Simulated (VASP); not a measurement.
# IrOs (P-6m2) in VASP: further runs, part 2 of 2

VASP 6.6.1. Earlier steps stand in the parts before.

## (5) Single point, PBEsol, collinear spin

Input file INCAR:

```
ALGO = Normal
EDIFF = 1E-6
ENCUT = 520
GGA = PS
ISIF = 2
ISMEAR = -1
ISPIN = 2
LASPH = T
LCHARG = F
LMAXMIX = 4
LORBIT = 11
LREAL = F
LWAVE = F
MAGMOM = 0.4 0.4
NBANDS = 20
NELM = 150
NUPDOWN = 0.8
PREC = Accurate
SIGMA = 0.05
```

Input file KPOINTS:

```
k-points
0
Gamma
  14 14 8
```

Input file POSCAR:

```
IrOs
1.0
    2.7436214815      0.0000000000      0.0000000000
   -1.3718107407      2.3760459013      0.0000000000
    0.0000000000      0.0000000000      4.3608830100
Os Ir
1 1
Direct
    0.0000000000      0.0000000000      0.0000000000
    0.3333333333      0.6666666667      0.5000000000
```

Potentials or basis: VASP PAW PBE potentials, release 64 (Os, Ir).

Started as:

```console
$ cat potpaw_PBE.64/Os/POTCAR potpaw_PBE.64/Ir/POTCAR > POTCAR
$ mpirun -np 1 vasp_std > vasp.out
```

OUTCAR:

```text
EDIFF = 1E-6
   ENCUT = 520
   GGA = PS
   ISIF = 2
   ISMEAR = -1
   ISPIN = 2
   LASPH = T
   LORBIT = 11
   LREAL = F
   NELM = 150
   NUPDOWN = 0.8
   PREC = Accurate

 ion  position               nearest neighbor table
   1  0.000  0.000  0.000-   2 2.70   2 2.70   2 2.70   2 2.70   2 2.70   2 2.70
   2  0.333  0.667  0.500-   1 2.70   1 2.70   1 2.70   1 2.70   1 2.70   1 2.70

  LATTYP: Found a hexagonal cell.
 ALAT       =     2.7436214815
 C/A-ratio  =     1.5894623363

  Lattice vectors:

 A1 = (   2.7436214815,   0.0000000000,   0.0000000000)
 A2 = (  -1.3718107407,   2.3760459013,   0.0000000000)
 A3 = (   0.0000000000,   0.0000000000,   4.3608830100)

Analysis of symmetry for initial positions (statically):
=====================================================================
 Subroutine PRICEL returns:
 Original cell was already a primitive cell.

 Routine SETGRP: Setting up the symmetry group for a
 hexagonal supercell.

 Subroutine GETGRP returns: Found 12 space group operations
 (whereof 12 operations were pure point group operations)
 out of a pool of 24 trial point group operations.

The static configuration has the point symmetry D_3h.

Analysis of symmetry for dynamics (positions and initial velocities):
=====================================================================
 Subroutine PRICEL returns:
 Original cell was already a primitive cell.

 Routine SETGRP: Setting up the symmetry group for a
 hexagonal supercell.

 Subroutine GETGRP returns: Found 12 space group operations
 (whereof 12 operations were pure point group operations)
 out of a pool of 24 trial point group operations.

The dynamic configuration has the point symmetry D_3h.

Analysis of structural, dynamic, and magnetic symmetry:
=====================================================================
 Subroutine PRICEL returns:
 Original cell was already a primitive cell.

 Routine SETGRP: Setting up the symmetry group for a
[... 138 lines left out ...]
  energy-cutoff  :      520.00
  volume of cell :       28.43
 maximum number of plane-waves:       780
   NGX = 11   NGY = 11   NGZ = 17

 number of electron      17.0000000 magnetization       0.8000000

 Free energy of the ion-electron system (eV)
  ---------------------------------------------------
  ext. energy  EPLUGINS =         0.00000000
  ---------------------------------------------------
  free energy    TOTEN  =       -21.84679308 eV

  energy without entropy =      -21.82986840  energy(sigma->0) =      -21.83833074

 E-fermi :   9.4363     XC(G=0): -14.0669

 val. band max:       10.1398045785   @ k =   0.3571   0.2857   0.2500
 cond. band min:       9.4460714740   @ k =   0.4286   0.0714   0.3750
 fundamental gap:     -0.6937331045
 Fermi energy:        10.1405003665

 spin component 1

 k-point     1 :       0.0000    0.0000    0.0000
  band No.  band energies     occupation
      1      -1.4443      1.00000
      2       1.6563      1.00000
      3       5.9495      1.00000
      4       5.9495      1.00000
      5       6.2577      1.00000
      6       7.0723      1.00000
[... 541 lines left out ...]
     19      25.5905      0.00000
     20      35.2903      0.00000

 [... further k-points ...]

 spin component 2

 k-point     1 :       0.0000    0.0000    0.0000
  band No.  band energies     occupation
      1      -1.3275      1.00000
      2       1.8564      1.00000
      3       6.2117      1.00000
      4       6.2117      1.00000
      5       6.5202      1.00000
      6       7.3445      1.00000
[... 541 lines left out ...]
     19      25.7390      0.00000
     20      35.4341      0.00000

 [... further k-points ...]
[... 5 lines left out ...]
  --------------------------------------------------------------------------------------
  -------------------------------------------------------------------------------------
  Total       -0.8145534     -0.8145534     -0.5243494     -0.0000000      0.0000000      0.0000000
  in kB      -45.9067663    -45.9067663    -29.5513875     -0.0000000      0.0000000      0.0000000
  external PRESSURE =     -40.4549734 kB  Pullay stress =       0.0000000 kB

 VOLUME and BASIS-vectors are now :
 -----------------------------------------------------------------------------
  energy-cutoff  :      520.00
  volume of cell :       28.43
      direct lattice vectors                 reciprocal lattice vectors
     2.743621481  0.000000000  0.000000000     0.364481765  0.210433645  0.000000000
    -1.371810741  2.376045901  0.000000000     0.000000000  0.420867290  0.000000000
     0.000000000  0.000000000  4.360883010     0.000000000  0.000000000  0.229311357

 POSITION                                       TOTAL-FORCE (eV/Angst)
 -----------------------------------------------------------------------------------
      0.00000      0.00000      0.00000        -0.000000     -0.000000      0.000000
     -0.00000      1.58403      2.18044         0.000000      0.000000      0.000000
 -----------------------------------------------------------------------------------
    total drift:                                0.000000     -0.000000     -0.000000

  FREE ENERGIE OF THE ION-ELECTRON SYSTEM (eV)
  ---------------------------------------------------
  free  energy   TOTEN  =       -21.8467930821 eV

  energy  without entropy=      -21.8298683956  energy(sigma->0) =      -21.83833074

 total charge

# of ion       s       p       d       tot
------------------------------------------
    1        0.639   0.736   5.987   7.362
    2        0.680   0.778   6.975   8.433
--------------------------------------------------
tot          1.318   1.515  12.962  15.795

 magnetization (x)

# of ion       s       p       d       tot
------------------------------------------
    1        0.003   0.008   0.399   0.410
    2        0.001   0.006   0.365   0.372
--------------------------------------------------
tot          0.005   0.013   0.764   0.782
```

OSZICAR:

```text
N       E                     dE             d eps       ncg     rms          rms(c)
DAV:   1     0.127047103513E+03    0.12705E+03   -0.71421E+03  9768   0.797E+02
DAV:   2    -0.186909017587E+02   -0.14574E+03   -0.12636E+03  9844   0.260E+02
DAV:   3    -0.232143286470E+02   -0.45234E+01   -0.44357E+01 11688   0.484E+01
DAV:   4    -0.232530492519E+02   -0.38721E-01   -0.38698E-01 10928   0.418E+00
DAV:   5    -0.232537513061E+02   -0.70205E-03   -0.70204E-03 11284   0.579E-01    0.234E+01
DAV:   6    -0.221810468272E+02    0.10727E+01   -0.10517E+00 11984   0.124E+01    0.104E+01
DAV:   7    -0.223520001746E+02   -0.17095E+00   -0.14795E+00 14700   0.136E+01    0.572E+00
DAV:   8    -0.218516024430E+02    0.50040E+00   -0.84854E-01 13868   0.115E+01    0.136E+00
DAV:   9    -0.218506359757E+02    0.96647E-03   -0.38040E-02 10748   0.137E+00    0.602E-01
DAV:  10    -0.218471830239E+02    0.34530E-02   -0.18997E-03 11524   0.437E-01    0.189E-01
DAV:  11    -0.218467939385E+02    0.38909E-03   -0.31351E-04 12036   0.168E-01    0.552E-02
DAV:  12    -0.218467923553E+02    0.15832E-05   -0.75070E-06 12132   0.275E-02    0.259E-02
DAV:  13    -0.218467930821E+02   -0.72679E-06   -0.33799E-06 10960   0.148E-02
   1 F= -.21846793E+02 E0= -.21838331E+02  d E =-.169247E-01  mag=     0.8000
```

stdout:

```text
POSCAR found type information on POSCAR OsIr
 POSCAR found :  2 types and       2 ions
 scaLAPACK will be used
 -----------------------------------------------------------------------------
|                                                                             |
|                                                                             |
|     You enforced a specific xc type in the INCAR file but a different       |
|     I HOPE YOU KNOW WHAT YOU ARE DOING!                                     |
|                                                                             |
 -----------------------------------------------------------------------------

 LDA part: xc-table for (Slater+PW92), standard interpolation
 POSCAR, INCAR and KPOINTS ok, starting setup
 FFT: planning ... GRIDC
 FFT: planning ... GRID_SOFT
 FFT: planning ... GRID
 WAVECAR not read
 entering main loop
```

It took 47 s on 1 thread of Intel Xeon 6975P-C (Granite Rapids), shared host; peak memory 0.23 GiB.

What came out:

```yaml
Free_energy: -21.8468 eV
Pressure: -4.0 GPa
Net_moment: 0.80 μB per cell
Site_moments: Os +0.41; Ir +0.37 μB
Valence_electrons_inside_the_program's_atomic_spheres: Os 7.36; Ir 8.43
```

Caveat: the cell stands under tension; the PAW data sets were made with another functional, which shifts forces and pressure a little; spin-orbit coupling is left out, which moves the levels of the heavy elements; the total moment is fixed, so each spin has its own Fermi level and the state may be an excited one.

## (6) The runs side by side

| spin | fixed moment (μB) | pressure (GPa) | moment (μB) |
| --- | --- | --- | --- |
| off | - | -6.2 | - |
| collinear, zero start | 0.0 | -6.2 | 0.00 |
| collinear | 0.4 | -5.6 | 0.40 |
| collinear | 0.8 | -4.0 | 0.80 |

Alike in all rows: task single point; level PBEsol; potentials or basis VASP PAW PBE potentials, release 64 (Os, Ir); cell as given; k mesh 14 × 14 × 8; cutoff (eV) 520; smearing fermi-dirac 0.05 eV.

Caveats: the cell stands under tension; the PAW data sets were made with another functional, which shifts forces and pressure a little; spin-orbit coupling is left out, which moves the levels of the heavy elements; the total moment is fixed, so each spin has its own Fermi level and the state may be an excited one (at least some runs); the total moment is fixed, so each spin has its own Fermi level (at least some runs).

Total energies depend on the potentials used, so only differences within one code and one set of settings carry meaning.
